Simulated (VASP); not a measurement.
# ScCo (Pm-3m) in VASP: a series of runs

Runs on ScCo. Level: r2SCAN. Tasks: single point.

Everything below comes from runs of VASP 6.6.1. Logs are shortened: lines on timing, memory, paths and dates and some standing lists are left out, and cuts for length are marked.

## (1) The cell of the first run

The structure is cubic, space group Pm-3m (No. 221). Conventional cell: a = 3.145 Å, b = 3.145 Å, c = 3.145 Å, α = 90.00°, β = 90.00°, γ = 90.00°. Within 3.6 Å of Sc (site symmetry m-3m) lie 8 Co at 2.72 Å and 6 Sc at 3.14 to 3.15 Å. Co (site symmetry m-3m) has 8 Sc at 2.72 Å and 6 Co at 3.15 Å within 3.6 Å.

## (2) Single point, r2SCAN

POSCAR reads:

```
ScCo
1.0
    3.1450000000      0.0000000000      0.0000000000
    0.0000000000      3.1450000000      0.0000000000
    0.0000000000      0.0000000000      6.2900000000
Sc Co
2 2
Direct
    0.5000000000      0.5000000000      0.2500000000
    0.5000000000      0.5000000000      0.7500000000
    0.0000000000      0.0000000000      0.0000000000
    0.0000000000      0.0000000000      0.5000000000
```

INCAR.step1 reads:

```
SYSTEM = ScCo
  ALGO = Normal
  EDIFF = 1E-4
  ENCUT = 520
  GGA = PE
  ISMEAR = -1
  LASPH = .TRUE.
  LCHARG = .FALSE.
  LREAL = .FALSE.
  LWAVE = .TRUE.
  NBANDS = 28
  NELM = 60
  PREC = Accurate
  SIGMA = 0.05
```

INCAR.step2 reads:

```
SYSTEM = ScCo
  ALGO = Normal
  EDIFF = 1E-6
  ENCUT = 520
  ISIF = 2
  ISMEAR = -1
  ISTART = 1
  LASPH = .TRUE.
  LCHARG = .FALSE.
  LMIXTAU = .TRUE.
  LREAL = .FALSE.
  LWAVE = .FALSE.
  METAGGA = R2SCAN
  NBANDS = 28
  NELM = 60
  PREC = Accurate
  SIGMA = 0.05
```

KPOINTS reads:

```
k-points
0
G
  8 8 4
  0 0 0
```

Potentials or basis: VASP PAW PBE potentials, release 64 (Sc_sv, Co).

Started as:

```console
$ cat potpaw_PBE.64/Sc_sv/POTCAR potpaw_PBE.64/Co/POTCAR > POTCAR
$ cp INCAR.step1 INCAR
$ mpirun -np 1 vasp_std > vasp.out
$ cp INCAR.step2 INCAR
$ mpirun -np 1 vasp_std > vasp.out
```

OUTCAR:

```text
SYSTEM = ScCo
   EDIFF = 1E-6
   ENCUT = 520
   ISIF = 2
   ISMEAR = -1
   ISTART = 1
   LASPH = .TRUE.
   LREAL = .FALSE.
   METAGGA = R2SCAN
   NELM = 60
   PREC = Accurate

 ion  position               nearest neighbor table
   1  0.500  0.500  0.250-   3 2.72   4 2.72   3 2.72   4 2.72   3 2.72   4 2.72   3 2.72   4 2.72
                             2 3.15   2 3.15
   2  0.500  0.500  0.750-   3 2.72   4 2.72   3 2.72   4 2.72   3 2.72   4 2.72   3 2.72   4 2.72
                             1 3.15   1 3.15
   3  0.000  0.000  0.000-   1 2.72   2 2.72   1 2.72   2 2.72   1 2.72   2 2.72   1 2.72   2 2.72

   4  0.000  0.000  0.500-   1 2.72   2 2.72   1 2.72   2 2.72   1 2.72   2 2.72   1 2.72   2 2.72

  LATTYP: Found a simple tetragonal cell.
 ALAT       =     3.1450000000
 C/A-ratio  =     2.0000000000

  Lattice vectors:

 A1 = (   3.1450000000,   0.0000000000,   0.0000000000)
 A2 = (   0.0000000000,   3.1450000000,   0.0000000000)
 A3 = (   0.0000000000,   0.0000000000,   6.2900000000)

Analysis of symmetry for initial positions (statically):
=====================================================================
 Subroutine PRICEL returns following result:

  LATTYP: Found a simple cubic cell.
 ALAT       =     3.1450000000

  Lattice vectors:

 A1 = (   3.1450000000,   0.0000000000,   0.0000000000)
 A2 = (   0.0000000000,   3.1450000000,   0.0000000000)
 A3 = (   0.0000000000,   0.0000000000,   3.1450000000)

   2 primitive cells build up your supercell.

 Routine SETGRP: Setting up the symmetry group for a
 simple tetragonal supercell.

 Subroutine GETGRP returns: Found 16 space group operations
 (whereof 16 operations were pure point group operations)
 out of a pool of 16 trial point group operations.

The static configuration has the point symmetry D_4h.

Analysis of symmetry for dynamics (positions and initial velocities):
=====================================================================
 Subroutine PRICEL returns following result:

  LATTYP: Found a simple cubic cell.
 ALAT       =     3.1450000000

  Lattice vectors:

 A1 = (   3.1450000000,   0.0000000000,   0.0000000000)
 A2 = (   0.0000000000,   3.1450000000,   0.0000000000)
 A3 = (   0.0000000000,   0.0000000000,   3.1450000000)

   2 primitive cells build up your supercell.

 Routine SETGRP: Setting up the symmetry group for a
 simple tetragonal supercell.

 Subroutine GETGRP returns: Found 16 space group operations
 (whereof 16 operations were pure point group operations)
 out of a pool of 16 trial point group operations.

The dynamic configuration has the point symmetry D_4h.

 Subroutine INISYM returns: Found 16 space group operations
 (whereof 16 operations are pure point group operations),
 and found     2 'primitive' translations

----------------------------------------------------------------------------------------

                                     Primitive cell

  volume of cell :      31.1073

  direct lattice vectors                    reciprocal lattice vectors
     3.145000000  0.000000000  0.000000000     0.317965024  0.000000000  0.000000000
     0.000000000  3.145000000  0.000000000     0.000000000  0.317965024  0.000000000
     0.000000000  0.000000000  3.145000000     0.000000000  0.000000000  0.317965024

  length of vectors
     3.145000000  3.145000000  3.145000000     0.317965024  0.317965024  0.317965024

  position of ions in fractional coordinates (direct lattice)
     0.500000000  0.500000000  0.500000000
     0.000000000  0.000000000  0.000000000

  ion indices of the primitive-cell ions
   primitive index   ion index
                 1           1
                 2           3

----------------------------------------------------------------------------------------

 KPOINTS: k-points

Automatic generation of k-mesh.
 Grid dimensions read from file:
 generate k-points for:    8    8    4

 Generating k-lattice:

  Cartesian coordinates                     Fractional coordinates (reciprocal lattice)
     0.039745628  0.000000000  0.000000000     0.125000000  0.000000000  0.000000000
     0.000000000  0.039745628  0.000000000     0.000000000  0.125000000  0.000000000
     0.000000000  0.000000000  0.039745628     0.000000000  0.000000000  0.250000000

  Length of vectors
     0.039745628  0.039745628  0.039745628

  Shift w.r.t. Gamma in fractional coordinates (k-lattice)
     0.000000000  0.000000000  0.000000000

 Subroutine IBZKPT returns following result:
 ===========================================

 Found     45 irreducible k-points:

 Following reciprocal coordinates:
            Coordinates               Weight
  0.000000  0.000000  0.000000      1.000000
  0.125000  0.000000  0.000000      4.000000
  0.250000  0.000000  0.000000      4.000000
  0.375000  0.000000  0.000000      4.000000
  0.500000  0.000000  0.000000      2.000000
  0.125000  0.125000  0.000000      4.000000
[... 16 lines left out ...]
  0.375000  0.125000  0.250000     16.000000
  0.500000  0.125000  0.250000      8.000000
 [... further k-points ...]
   k-points           NKPTS =     45   k-points in BZ     NKDIM =     45   number of bands    NBANDS=     28
   number of dos      NEDOS =    301   number of ions     NIONS =      4
   total plane-waves  NPLWV =  27648
   dimension x,y,z NGX =    24 NGY =   24 NGZ =   48
   dimension x,y,z NGXF=    48 NGYF=   48 NGZF=   96
   ions per type =               2   2
   NGX,Y,Z   is equivalent  to a cutoff of  12.69, 12.69, 12.69 a.u.
   NGXF,Y,Z  is equivalent  to a cutoff of  25.37, 25.37, 25.37 a.u.
 SYSTEM =  ScCo
   PREC   = accura    normal or accurate (medium, high low for compatibility)
   ISTART =      1    job   : 0-new  1-cont  2-samecut
   ICHARG =      0    charge: 1-file 2-atom 10-const
   ISPIN  =      1    spin polarized calculation?
   LNONCOLLINEAR =      F non collinear calculations
   LSORBIT =      F    spin-orbit coupling
   LASPH  =      T    aspherical Exc in radial PAW
   ENCUT  =  520.0 eV  38.22 Ry    6.18 a.u.   5.85  5.85 11.70*2*pi/ulx,y,z
   NELM   =     60;   NELMIN=  2; NELMDL=  0     # of ELM steps
   EDIFF  = 0.1E-05   stopping-criterion for ELM
   LREAL  =      F    real-space projection
   EDIFFG = 0.1E-04   stopping-criterion for IOM
   NSW    =      0    number of steps for IOM
   IBRION =     -1    ionic relax: 0-MD 1-quasi-New 2-CG
   NFREE  =      0    steps in history (QN), initial steepest desc. (CG)
   ISIF   =      2    stress and relaxation
   ISYM   =      2    0-nonsym 1-usesym 2-fastsym
   POTIM  = 0.5000    time-step for ionic-motion
   TEBEG  =    0.0;   TEEND  =   0.0 temperature during run
   PSTRESS=    0.0 pullay stress
   NELECT =      40.0000    total number of electrons
   NUPDOWN=      -1.0000    fix difference up-down
   EMIN   =  10.00;   EMAX   =-10.00  energy-range for DOS
   EFERMI =   0.00;   METHOD = LEGACY
   ISMEAR =    -1;   SIGMA  =   0.05  broadening in eV -4-tet -1-fermi 0-gaus
   EFERMI_NEDOS =   21; number of points for ismear=-14 and -15
   IALGO  =     38    algorithm
   IMIX   =      4    mixing-type and parameters
     AMIX     =   0.40;   BMIX     =  1.00
     AMIX_MAG =   1.60;   BMIX_MAG =  1.00
  volume/ion in A,a.u.               =      15.55       104.96
  Fermi-wavevector in a.u.,A,eV,Ry     =   1.412963  2.670113 27.163555  1.996465
  Thomas-Fermi vector in A             =   2.534658
   LORBIT       =      0    0 simple, 1 ext, 2 COOP (PROOUT), +10 PAW based schemes
   METAGGA = R2SCAN    functional components
   LHFCALC =     F    Hartree Fock is set to
   AEXX    =    0.0000 exact exchange contribution
   IVDW    =     0    specifies the selected vdW correction
   LEPSILON=     F    determine dielectric tensor
   LRPA    =     F    only Hartree local field effects (RPA)
 non-spin polarized calculation
  energy-cutoff  :      520.00
  volume of cell :       62.21
 maximum number of plane-waves:      1712
 NGX is ok and might be reduce to    24
   NGX = 11   NGY = 11   NGZ = 23

 number of electron      39.9999985 magnetization

 Free energy of the ion-electron system (eV)
  ---------------------------------------------------
  ext. energy  EPLUGINS =         0.00000000
  ---------------------------------------------------
  free energy    TOTEN  =       -50.11842358 eV

  energy without entropy =      -50.09318628  energy(sigma->0) =      -50.10580493

 E-fermi :   6.5630     XC(G=0): -12.5985

 val. band max:        6.5257606306   @ k =   0.3750   0.3750   0.0000
 cond. band min:       6.5830406424   @ k =   0.3750   0.1250   0.0000
 fundamental gap:      0.0572800118
 Fermi energy:         6.5629758582

 k-point     1 :       0.0000    0.0000    0.0000
  band No.  band energies     occupation
      1     -44.5017      2.00000
      2     -44.4665      2.00000
      3     -22.3742      2.00000
      4     -22.0284      2.00000
      5     -22.0284      2.00000
      6     -22.0284      2.00000
[... 20 lines left out ...]
     27      10.7370      0.00000
     28      11.0203      0.00000

 k-point     2 :       0.1250    0.0000    0.0000
  band No.  band energies     occupation
      1     -44.4966      2.00000
      2     -44.4618      2.00000
      3     -22.3657      2.00000
      4     -22.0803      2.00000
      5     -22.0481      2.00000
      6     -22.0244      2.00000
[... 20 lines left out ...]
     27      10.5365      0.00000
     28      10.5367      0.00000

 k-point     3 :       0.2500    0.0000    0.0000
  band No.  band energies     occupation
      1     -44.4841      2.00000
      2     -44.4504      2.00000
      3     -22.3451      2.00000
      4     -22.2038      2.00000
      5     -22.1603      2.00000
      6     -22.0148      2.00000
[... 20 lines left out ...]
     27       9.6835      0.00000
     28       9.6964      0.00000

 k-point     4 :       0.3750    0.0000    0.0000
  band No.  band energies     occupation
      1     -44.4716      2.00000
      2     -44.4390      2.00000
      3     -22.3248      2.00000
      4     -22.3244      2.00000
      5     -22.2706      2.00000
      6     -22.0051      2.00000
[... 578 lines left out ...]
     27       9.5018      0.00000
     28       9.9318      0.00000

 k-point    23 :       0.3750    0.1250    0.2500
  band No.  band energies     occupation
      1     -44.4621      2.00000
      2     -44.4391      2.00000
      3     -22.3095      2.00000
      4     -22.2765      2.00000
      5     -22.2692      2.00000
      6     -22.0493      2.00000
[... 20 lines left out ...]
     27       9.4966      0.00000
     28      10.4189      0.00000

 k-point    24 :       0.5000    0.1250    0.2500
  band No.  band energies     occupation
      1     -44.4571      2.00000
      2     -44.4343      2.00000
      3     -22.3577      2.00000
      4     -22.3185      2.00000
      5     -22.2652      2.00000
      6     -22.0442      2.00000
[... 20 lines left out ...]
     27       9.6183      0.00000
     28      10.6276      0.00000

 [... further k-points ...]
[... 5 lines left out ...]
  --------------------------------------------------------------------------------------
  -------------------------------------------------------------------------------------
  Total       -1.8599109     -1.8599109     -1.8598983      0.0000000      0.0000000     -0.0000000
  in kB      -47.8972712    -47.8972712    -47.8969479      0.0000000      0.0000000     -0.0000000
  external PRESSURE =     -47.8971635 kB  Pullay stress =       0.0000000 kB

 VOLUME and BASIS-vectors are now :
 -----------------------------------------------------------------------------
  energy-cutoff  :      520.00
  volume of cell :       62.21
      direct lattice vectors                 reciprocal lattice vectors
     3.145000000  0.000000000  0.000000000     0.317965024  0.000000000  0.000000000
     0.000000000  3.145000000  0.000000000     0.000000000  0.317965024  0.000000000
     0.000000000  0.000000000  6.290000000     0.000000000  0.000000000  0.158982512

 POSITION                                       TOTAL-FORCE (eV/Angst)
 -----------------------------------------------------------------------------------
      1.57250      1.57250      1.57250         0.000000     -0.000000     -0.000000
      1.57250      1.57250      4.71750        -0.000000     -0.000000     -0.000000
      0.00000      0.00000      0.00000        -0.000000      0.000000     -0.000000
      0.00000      0.00000      3.14500        -0.000000      0.000000      0.000000
 -----------------------------------------------------------------------------------
    total drift:                                0.000000     -0.000000     -0.000000

  FREE ENERGIE OF THE ION-ELECTRON SYSTEM (eV)
  ---------------------------------------------------
  free  energy   TOTEN  =       -50.1184235843 eV

  energy  without entropy=      -50.0931862843  energy(sigma->0) =      -50.10580493
```

It took 4.4 min on 1 thread of Intel Xeon 8259CL, shared host; peak memory 0.22 GiB.

What came out:

```yaml
Free_energy: -50.1184 eV
Pressure: -4.8 GPa
Band_gap_on_the_k_mesh: zero (bands 20 and 21 overlap by 0.51 eV)
```

Levels at points of the mesh, in eV from the Fermi level:
| k point | band 16 | band 17 | band 18 | band 19 | band 20 | band 21 | band 22 | band 23 | band 24 | band 25 |
| --- | --- | --- | --- | --- | --- | --- | --- | --- | --- | --- |
| (0.00, 0.00, 0.00) | -1.31 | -1.14 | -1.14 | -1.14 | -0.91 | 0.32 | 0.86 | 1.96 | 1.96 | 2.24 |
| (0.50, 0.00, 0.00) | -1.31 | -1.31 | -0.91 | -0.21 | 0.32 | 0.35 | 0.86 | 0.92 | 0.92 | 2.24 |
| (0.50, 0.50, 0.00) | -1.11 | -1.11 | -1.11 | -0.21 | -0.18 | -0.18 | 0.35 | 0.92 | 0.92 | 2.35 |
| (0.00, 0.00, 0.50) | -1.23 | -1.23 | -1.23 | -1.03 | -1.03 | 1.50 | 1.50 | 1.72 | 1.72 | 3.12 |
| (0.50, 0.00, 0.50) | -1.48 | -1.44 | -1.44 | -0.76 | -0.76 | 0.17 | 0.17 | 1.82 | 1.82 | 2.17 |
| (0.50, 0.50, 0.50) | -1.94 | -0.29 | -0.29 | -0.29 | -0.29 | -0.19 | -0.19 | 0.30 | 0.30 | 3.34 |

Caveat: the cell stands under tension; the PAW data sets were made with another functional, which shifts forces and pressure a little; the run has no spin polarisation.

[end of part 1 of 2]

The gap in the log of VASP goes by the Fermi energy; the results here count the filled bands.